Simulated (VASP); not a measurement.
# Ir3Rh (I4/mmm) in VASP: a series of runs

Aim: see how the results for Ir3Rh move with the level of theory and the settings. Levels: BLYP, LDA, PBEsol. Tasks: single point.

All numbers are computed with VASP 6.6.1; they aren't measurements. Logs are shortened: lines on timing, memory, paths and dates and some standing lists are left out, and cuts for length are marked.

### 1 The cell of the first run

It takes space group I4/mmm (No. 139, tetragonal). The conventional cell has a = 3.838 Å, b = 3.838 Å, c = 7.685 Å, α = 90.00°, β = 90.00°, γ = 90.00°. Within 3.6 Å of Ir (site symmetry -4m2) lie 8 Ir at 2.71 to 2.72 Å and 4 Rh at 2.72 Å. Within 3.6 Å of Ir (site symmetry 4/mmm) lie 4 Rh at 2.71 Å and 8 Ir at 2.72 Å. Rh (site symmetry 4/mmm) has 12 Ir at 2.71 to 2.72 Å within 3.6 Å.

### 2 Single point, BLYP

The input, INCAR:

```
SYSTEM = Ir3Rh
PREC = Accurate ; ENCUT = 520
EDIFF = 1E-6 ; ISMEAR = -1
SIGMA = 0.05 ; LREAL = .FALSE.
LASPH = .TRUE. ; NELM = 100
ALGO = Normal ; ISIF = 2
LWAVE = .FALSE. ; LCHARG = .FALSE.
GGA = B5 ; ALDAX = 1.0
AGGAX = 1.0 ; AGGAC = 1.0
ALDAC = 0.0 ; NBANDS = 29
```

The input, KPOINTS:

```
regular mesh
0
G
  9 9 9
  0 0 0
```

The input, POSCAR:

```
Ir3Rh
1.0
   -1.9190890000      1.9190890000      3.8427100000
    1.9190890000     -1.9190890000      3.8427100000
    1.9190890000      1.9190890000     -3.8427100000
Ir Rh
3 1
Direct
    0.7500000000      0.2500000000      0.5000000000
    0.2500000000      0.7500000000      0.5000000000
    0.5000000000      0.5000000000      0.0000000000
    0.0000000000      0.0000000000      0.0000000000
```

Potentials or basis: VASP PAW PBE potentials, release 64 (Ir, Rh_pv).

Run with:

```bash
$ cat potpaw_PBE.64/Ir/POTCAR potpaw_PBE.64/Rh_pv/POTCAR > POTCAR
$ mpirun -np 1 vasp_std > vasp.out
```

OUTCAR:

```text
SYSTEM = Ir3Rh
   PREC = Accurate
   ENCUT = 520
   EDIFF = 1E-6
   ISMEAR = -1
   LREAL = .FALSE.
   LASPH = .TRUE.
   NELM = 100
   ISIF = 2
   GGA = B5

 ion  position               nearest neighbor table
   1  0.750  0.250  0.500-   2 2.71   2 2.71   2 2.71   2 2.71   4 2.72   3 2.72   4 2.72   4 2.72
                             3 2.72   3 2.72   4 2.72   3 2.72
   2  0.250  0.750  0.500-   1 2.71   1 2.71   1 2.71   1 2.71   4 2.72   3 2.72   4 2.72   3 2.72
                             4 2.72   4 2.72   3 2.72   3 2.72
   3  0.500  0.500  0.000-   4 2.71   4 2.71   4 2.71   4 2.71   2 2.72   1 2.72   2 2.72   1 2.72
                             2 2.72   2 2.72   1 2.72   1 2.72
   4  0.000  0.000  0.000-   3 2.71   3 2.71   3 2.71   3 2.71   2 2.72   1 2.72   2 2.72   2 2.72
                             1 2.72   1 2.72   2 2.72   1 2.72

  LATTYP: Found a body centered tetragonal cell.
 ALAT       =     3.8381780000
 C/A-ratio  =     2.0023615372

  Lattice vectors:

 A1 = (  -1.9190890000,   1.9190890000,   3.8427100000)
 A2 = (   1.9190890000,  -1.9190890000,   3.8427100000)
 A3 = (   1.9190890000,   1.9190890000,  -3.8427100000)

Analysis of symmetry for initial positions (statically):
=====================================================================
 Subroutine PRICEL returns:
 Original cell was already a primitive cell.

 Routine SETGRP: Setting up the symmetry group for a
 body centered tetragonal supercell.

 Subroutine GETGRP returns: Found 16 space group operations
 (whereof 16 operations were pure point group operations)
 out of a pool of 16 trial point group operations.

The static configuration has the point symmetry D_4h.

Analysis of symmetry for dynamics (positions and initial velocities):
=====================================================================
 Subroutine PRICEL returns:
 Original cell was already a primitive cell.

 Routine SETGRP: Setting up the symmetry group for a
 body centered tetragonal supercell.

 Subroutine GETGRP returns: Found 16 space group operations
 (whereof 16 operations were pure point group operations)
 out of a pool of 16 trial point group operations.

The dynamic configuration has the point symmetry D_4h.

 Subroutine INISYM returns: Found 16 space group operations
 (whereof 16 operations are pure point group operations),
 and found     1 'primitive' translations

----------------------------------------------------------------------------------------

                                     Primitive cell

  volume of cell :      56.6093

  direct lattice vectors                    reciprocal lattice vectors
    -1.919089000  1.919089000  3.842710000     0.000000000  0.260540288  0.130116506
     1.919089000 -1.919089000  3.842710000     0.260540288  0.000000000  0.130116506
     1.919089000  1.919089000 -3.842710000     0.260540288  0.260540288  0.000000000

  length of vectors
     4.704489911  4.704489911  4.704489911     0.291224221  0.291224221  0.368459608

  position of ions in fractional coordinates (direct lattice)
     0.750000000  0.250000000  0.500000000
     0.250000000  0.750000000  0.500000000
     0.500000000  0.500000000  0.000000000
     0.000000000  0.000000000  0.000000000

  ion indices of the primitive-cell ions
   primitive index   ion index
                 1           1
                 2           2
                 3           3
                 4           4

----------------------------------------------------------------------------------------

 KPOINTS: regular mesh

Automatic generation of k-mesh.
 Grid dimensions read from file:
 generate k-points for:    9    9    9

 Generating k-lattice:

  Cartesian coordinates                     Fractional coordinates (reciprocal lattice)
     0.000000000  0.028948921  0.014457390     0.111111111  0.000000000 -0.000000000
     0.028948921  0.000000000  0.014457390     0.000000000  0.111111111 -0.000000000
     0.028948921  0.028948921  0.000000000     0.000000000  0.000000000  0.111111111

  Length of vectors
     0.032358247  0.032358247  0.040939956

  Shift w.r.t. Gamma in fractional coordinates (k-lattice)
     0.000000000  0.000000000  0.000000000

 Subroutine IBZKPT returns following result:
 ===========================================

 Found     75 irreducible k-points:

 Following reciprocal coordinates:
            Coordinates               Weight
  0.000000  0.000000  0.000000      1.000000
  0.111111 -0.000000  0.000000      8.000000
  0.222222 -0.000000  0.000000      8.000000
  0.333333 -0.000000  0.000000      8.000000
  0.444444 -0.000000  0.000000      8.000000
  0.111111  0.111111  0.000000      8.000000
[... 16 lines left out ...]
 -0.333333  0.333333  0.000000      4.000000
  0.444444  0.444444  0.000000      8.000000
 [... further k-points ...]
   k-points           NKPTS =     75   k-points in BZ     NKDIM =     75   number of bands    NBANDS=     29
   number of dos      NEDOS =    301   number of ions     NIONS =      4
   total plane-waves  NPLWV =  46656
   dimension x,y,z NGX =    36 NGY =   36 NGZ =   36
   dimension x,y,z NGXF=    72 NGYF=   72 NGZF=   72
   ions per type =               3   1
   NGX,Y,Z   is equivalent  to a cutoff of  12.72, 12.72, 12.72 a.u.
   NGXF,Y,Z  is equivalent  to a cutoff of  25.44, 25.44, 25.44 a.u.
 SYSTEM =  Ir3Rh
   PREC   = accura    normal or accurate (medium, high low for compatibility)
   ISTART =      0    job   : 0-new  1-cont  2-samecut
   ICHARG =      2    charge: 1-file 2-atom 10-const
   ISPIN  =      1    spin polarized calculation?
   LNONCOLLINEAR =      F non collinear calculations
   LSORBIT =      F    spin-orbit coupling
   LASPH  =      T    aspherical Exc in radial PAW
   ENCUT  =  520.0 eV  38.22 Ry    6.18 a.u.   8.75  8.75  8.75*2*pi/ulx,y,z
   NELM   =    100;   NELMIN=  2; NELMDL= -5     # of ELM steps
   EDIFF  = 0.1E-05   stopping-criterion for ELM
   LREAL  =      F    real-space projection
   EDIFFG = 0.1E-04   stopping-criterion for IOM
   NSW    =      0    number of steps for IOM
   IBRION =     -1    ionic relax: 0-MD 1-quasi-New 2-CG
   NFREE  =      0    steps in history (QN), initial steepest desc. (CG)
   ISIF   =      2    stress and relaxation
   ISYM   =      2    0-nonsym 1-usesym 2-fastsym
   POTIM  = 0.5000    time-step for ionic-motion
   TEBEG  =    0.0;   TEEND  =   0.0 temperature during run
   PSTRESS=    0.0 pullay stress
   NELECT =      42.0000    total number of electrons
   NUPDOWN=      -1.0000    fix difference up-down
   EMIN   =  10.00;   EMAX   =-10.00  energy-range for DOS
   EFERMI =   0.00;   METHOD = LEGACY
   ISMEAR =    -1;   SIGMA  =   0.05  broadening in eV -4-tet -1-fermi 0-gaus
   EFERMI_NEDOS =   21; number of points for ismear=-14 and -15
   IALGO  =     38    algorithm
   IMIX   =      4    mixing-type and parameters
     AMIX     =   0.40;   BMIX     =  1.00
     AMIX_MAG =   1.60;   BMIX_MAG =  1.00
  volume/ion in A,a.u.               =      14.15        95.50
  Fermi-wavevector in a.u.,A,eV,Ry     =   1.482047  2.800663 29.884698  2.196463
  Thomas-Fermi vector in A             =   2.595882
   LORBIT       =      0    0 simple, 1 ext, 2 COOP (PROOUT), +10 PAW based schemes
   GGA     = B5    functional components
   LHFCALC =     F    Hartree Fock is set to
   AEXX    =    0.0000 exact exchange contribution
   IVDW    =     0    specifies the selected vdW correction
   LEPSILON=     F    determine dielectric tensor
   LRPA    =     F    only Hartree local field effects (RPA)
 non-spin polarized calculation
  energy-cutoff  :      520.00
  volume of cell :       56.61
 maximum number of plane-waves:      1535
   NGX = 17   NGY = 17   NGZ = 17

 number of electron      42.0000000 magnetization

 Free energy of the ion-electron system (eV)
  ---------------------------------------------------
  ext. energy  EPLUGINS =         0.00000000
  ---------------------------------------------------
  free energy    TOTEN  =       -28.30008971 eV

  energy without entropy =      -28.26670058  energy(sigma->0) =      -28.28339514

 E-fermi :  11.1790     XC(G=0): -13.2594

 val. band max:       11.1785983805   @ k =  -0.2222  -0.3333   0.2222
 cond. band min:      11.1856581975   @ k =  -0.2222   0.2222   0.1111
 fundamental gap:      0.0070598169
 Fermi energy:        11.1790263144

 k-point     1 :       0.0000    0.0000    0.0000
  band No.  band energies     occupation
      1     -35.5933      2.00000
      2     -35.5933      2.00000
      3     -35.5910      2.00000
      4       1.0692      2.00000
      5       3.8739      2.00000
      6       4.3243      2.00000
[... 21 lines left out ...]
     28      20.2549      0.00000
     29      20.2549      0.00000

 k-point     2 :       0.1111   -0.0000    0.0000
  band No.  band energies     occupation
      1     -35.5942      2.00000
      2     -35.5935      2.00000
      3     -35.5912      2.00000
      4       1.2906      2.00000
      5       4.0301      2.00000
      6       4.4649      2.00000
[... 21 lines left out ...]
     28      20.2159      0.00000
     29      21.0583      0.00000

 k-point     3 :       0.2222   -0.0000    0.0000
  band No.  band energies     occupation
      1     -35.5965      2.00000
      2     -35.5940      2.00000
      3     -35.5916      2.00000
      4       1.9225      2.00000
      5       4.4759      2.00000
      6       4.8757      2.00000
[... 21 lines left out ...]
     28      20.5702      0.00000
     29      21.4307      0.00000

 k-point     4 :       0.3333   -0.0000    0.0000
  band No.  band energies     occupation
      1     -35.5992      2.00000
      2     -35.5947      2.00000
      3     -35.5920      2.00000
      4       2.8612      2.00000
      5       5.1209      2.00000
      6       5.2259      2.00000
[... 597 lines left out ...]
     28      18.5146      0.00000
     29      19.6879      0.00000

 k-point    23 :      -0.3333    0.3333    0.0000
  band No.  band energies     occupation
      1     -35.5998      2.00000
      2     -35.5953      2.00000
      3     -35.5916      2.00000
      4       3.6485      2.00000
      5       4.3529      2.00000
      6       4.6092      2.00000
[... 21 lines left out ...]
     28      18.0238      0.00000
     29      19.2123      0.00000

 k-point    24 :       0.4444    0.4444    0.0000
  band No.  band energies     occupation
      1     -35.5987      2.00000
      2     -35.5963      2.00000
      3     -35.5919      2.00000
      4       3.6640      2.00000
      5       3.9179      2.00000
      6       5.2183      2.00000
[... 21 lines left out ...]
     28      18.5694      0.00000
     29      19.7283      0.00000

 [... further k-points ...]

------------------------ aborting loop because EDIFF is reached ----------------------------------------

  FORCE on cell =-STRESS in cart. coord.  units (eV):
  Direction    XX          YY          ZZ          XY          YZ          ZX
  --------------------------------------------------------------------------------------
  -------------------------------------------------------------------------------------
  Total        8.4376002      8.4376002      8.3614559      0.0000000     -0.0000000     -0.0000000
  in kB      238.8040509    238.8040509    236.6489892      0.0000000     -0.0000000     -0.0000000
  external PRESSURE =     238.0856970 kB  Pullay stress =       0.0000000 kB

 VOLUME and BASIS-vectors are now :
 -----------------------------------------------------------------------------
  energy-cutoff  :      520.00
  volume of cell :       56.61
      direct lattice vectors                 reciprocal lattice vectors
    -1.919089000  1.919089000  3.842710000     0.000000000  0.260540288  0.130116506
     1.919089000 -1.919089000  3.842710000     0.260540288  0.000000000  0.130116506
     1.919089000  1.919089000 -3.842710000     0.260540288  0.260540288  0.000000000

 POSITION                                       TOTAL-FORCE (eV/Angst)
 -----------------------------------------------------------------------------------
     -0.00000      1.91909      1.92135        -0.000000     -0.000000     -0.000000
      1.91909     -0.00000      1.92135        -0.000000      0.000000     -0.000000
      0.00000      0.00000      3.84271         0.000000     -0.000000      0.000000
      0.00000      0.00000      0.00000         0.000000     -0.000000      0.000000
 -----------------------------------------------------------------------------------
    total drift:                               -0.000000      0.000000      0.000000

  FREE ENERGIE OF THE ION-ELECTRON SYSTEM (eV)
  ---------------------------------------------------
  free  energy   TOTEN  =       -28.3000897074 eV

  energy  without entropy=      -28.2667005779  energy(sigma->0) =      -28.28339514
```

Wall time 70 s (1 thread of Intel Xeon 6975P-C (Granite Rapids), shared host); peak memory 0.27 GiB.

What came out:

```yaml
Free_energy: -28.3001 eV
Pressure: 23.8 GPa
Band_gap_on_the_k_mesh: zero (bands 21 and 22 overlap by 2.20 eV)
```

Stress tensor (GPa, compression positive):
```
23.88  0.00  0.00
 0.00 23.88  0.00
 0.00  0.00 23.66
```

Levels at points of the mesh, in eV from the Fermi level:
```
           k point  band 18  band 19  band 20  band 21  band 22  band 23  band 24  band 25
(0.00, 0.00, 0.00)    -1.14    -1.14     0.77     1.06     1.33     1.33     1.66     2.37
```

Caveat: the cell stands under pressure; the PAW data sets were made with another functional, which shifts forces and pressure a little; spin-orbit coupling is left out, which moves the levels of the heavy elements.

### 3 Single point, LDA

The input, INCAR:

```
ALGO     = Normal         # electronic algorithm
EDIFF    = 1E-6           # SCF threshold, eV
ENCUT    = 520            # plane-wave cutoff, eV
ISIF     = 2              # what is computed and relaxed
ISMEAR   = -1             # smearing method
LASPH    = T              # aspherical terms in the spheres
LCHARG   = F              # write CHGCAR
LREAL    = F              # projectors in reciprocal space
LWAVE    = F              # write WAVECAR
NBANDS   = 29             # bands
NELM     = 100            # most SCF steps
PREC     = Accurate       # precision mode
SIGMA    = 0.05           # smearing width, eV
```

The input, KPOINTS:

```
k-points
0
Gamma
  9 9 9
```

POSCAR is that of step 2.

Potentials or basis: VASP PAW LDA potentials, release 64 (Ir, Rh_pv).

Run with:

```bash
$ cat potpaw_LDA.64/Ir/POTCAR potpaw_LDA.64/Rh_pv/POTCAR > POTCAR
$ mpirun -np 1 vasp_std > vasp.out
```

Run time: 58 s. Hardware: 1 thread of Intel Xeon 6975P-C (Granite Rapids), shared host; peak memory 0.24 GiB.

The run converged. Its results:

| Quantity | Value |
| --- | --- |
| Free energy | -39.7122 eV |
| Pressure | -10.4 GPa |
| Band gap on the k mesh | zero (bands 21 and 22 overlap by 2.21 eV) |

Levels at points of the mesh, in eV from the Fermi level:
```csv
k point,band 18,band 19,band 20,band 21,band 22,band 23,band 24,band 25
"(0.00, 0.00, 0.00)",-1.11,-1.10,0.81,1.06,1.33,1.33,1.65,2.11
```

Caveat: the cell stands under tension; spin-orbit coupling is left out, which moves the levels of the heavy elements.

### 4 Single point, PBEsol

The input, INCAR:

```
PREC = Accurate
ENCUT = 520
EDIFF = 1E-7
ISMEAR = -1
SIGMA = 0.05
LREAL = F
LASPH = T
NELM = 60
ALGO = Normal
ISIF = 2
LWAVE = F
LCHARG = F
GGA = PS
NBANDS = 29
```

The input, KPOINTS:

```
regular mesh
0
Gamma
  9 9 9
```

POSCAR is that of step 3.

Potentials or basis: VASP PAW PBE potentials, release 64 (Ir, Rh_pv).

Run with:

```bash
$ cat potpaw_PBE.64/Ir/POTCAR potpaw_PBE.64/Rh_pv/POTCAR > POTCAR
$ mpirun -np 1 vasp_std > vasp.out
```

OUTCAR:

```text
PREC = Accurate
   ENCUT = 520
   EDIFF = 1E-7
   ISMEAR = -1
   LREAL = F
   LASPH = T
   NELM = 60
   ISIF = 2
   GGA = PS

 ion  position               nearest neighbor table
   1  0.750  0.250  0.500-   2 2.71   2 2.71   2 2.71   2 2.71   4 2.72   3 2.72   4 2.72   4 2.72
                             3 2.72   3 2.72   4 2.72   3 2.72
   2  0.250  0.750  0.500-   1 2.71   1 2.71   1 2.71   1 2.71   4 2.72   3 2.72   4 2.72   3 2.72
                             4 2.72   4 2.72   3 2.72   3 2.72
   3  0.500  0.500  0.000-   4 2.71   4 2.71   4 2.71   4 2.71   2 2.72   1 2.72   2 2.72   1 2.72
[... 973 lines left out ...]
  -------------------------------------------------------------------------------------
  Total       -2.0482757     -2.0482757     -2.0486916      0.0000000      0.0000000      0.0000000
  in kB      -57.9710482    -57.9710482    -57.9828211      0.0000000      0.0000000      0.0000000
  external PRESSURE =     -57.9749725 kB  Pullay stress =       0.0000000 kB

 VOLUME and BASIS-vectors are now :
 -----------------------------------------------------------------------------
  energy-cutoff  :      520.00
  volume of cell :       56.61
      direct lattice vectors                 reciprocal lattice vectors
    -1.919089000  1.919089000  3.842710000     0.000000000  0.260540288  0.130116506
     1.919089000 -1.919089000  3.842710000     0.260540288  0.000000000  0.130116506
     1.919089000  1.919089000 -3.842710000     0.260540288  0.260540288  0.000000000

 POSITION                                       TOTAL-FORCE (eV/Angst)
 -----------------------------------------------------------------------------------
     -0.00000      1.91909      1.92135         0.000000      0.000000      0.000000
      1.91909     -0.00000      1.92135        -0.000000     -0.000000     -0.000000
      0.00000      0.00000      3.84271         0.000000      0.000000      0.000000
      0.00000      0.00000      0.00000         0.000000      0.000000      0.000000
 -----------------------------------------------------------------------------------
    total drift:                               -0.000000      0.000000      0.000000

  FREE ENERGIE OF THE ION-ELECTRON SYSTEM (eV)
  ---------------------------------------------------
  free  energy   TOTEN  =       -37.6843251050 eV

  energy  without entropy=      -37.6507998321  energy(sigma->0) =      -37.66756247
```

It took 65 s on 1 thread of Intel Xeon 6975P-C (Granite Rapids), shared host; peak memory 0.27 GiB.

Results:

- Free energy: -37.6843 eV
- Pressure: -5.8 GPa
- Band gap on the k mesh: zero (bands 21 and 22 overlap by 2.21 eV)

Levels at points of the mesh, in eV from the Fermi level:
| k point | band 17 | band 18 | band 19 | band 20 | band 21 | band 22 | band 23 | band 24 | band 25 | band 26 |
| --- | --- | --- | --- | --- | --- | --- | --- | --- | --- | --- |
| (0.00, 0.00, 0.00) | -1.55 | -1.11 | -1.10 | 0.81 | 1.06 | 1.34 | 1.34 | 1.66 | 2.04 | 8.46 |

Caveat: the cell stands under tension; the PAW data sets were made with another functional, which shifts forces and pressure a little; spin-orbit coupling is left out, which moves the levels of the heavy elements.

### 5 The runs side by side

```tsv
level	potentials or basis	gap on the mesh (eV)	pressure (GPa)
BLYP	VASP PAW PBE potentials, release 64 (Ir, Rh_pv)	none	23.8
LDA	VASP PAW LDA potentials, release 64 (Ir, Rh_pv)	none	-10.4
PBEsol	VASP PAW PBE potentials, release 64 (Ir, Rh_pv)	none	-5.8
```

Alike in all rows: task single point; no spin polarisation; cell as given; k mesh 9 × 9 × 9; cutoff (eV) 520; smearing fermi-dirac 0.05 eV.

Caveats: spin-orbit coupling is left out, which moves the levels of the heavy elements; the PAW data sets were made with another functional, which shifts forces and pressure a little (at least some runs); the cell stands under tension (at least some runs); the cell stands under pressure (at least some runs).

Absolute energies hang on the potentials; compare differences alone.
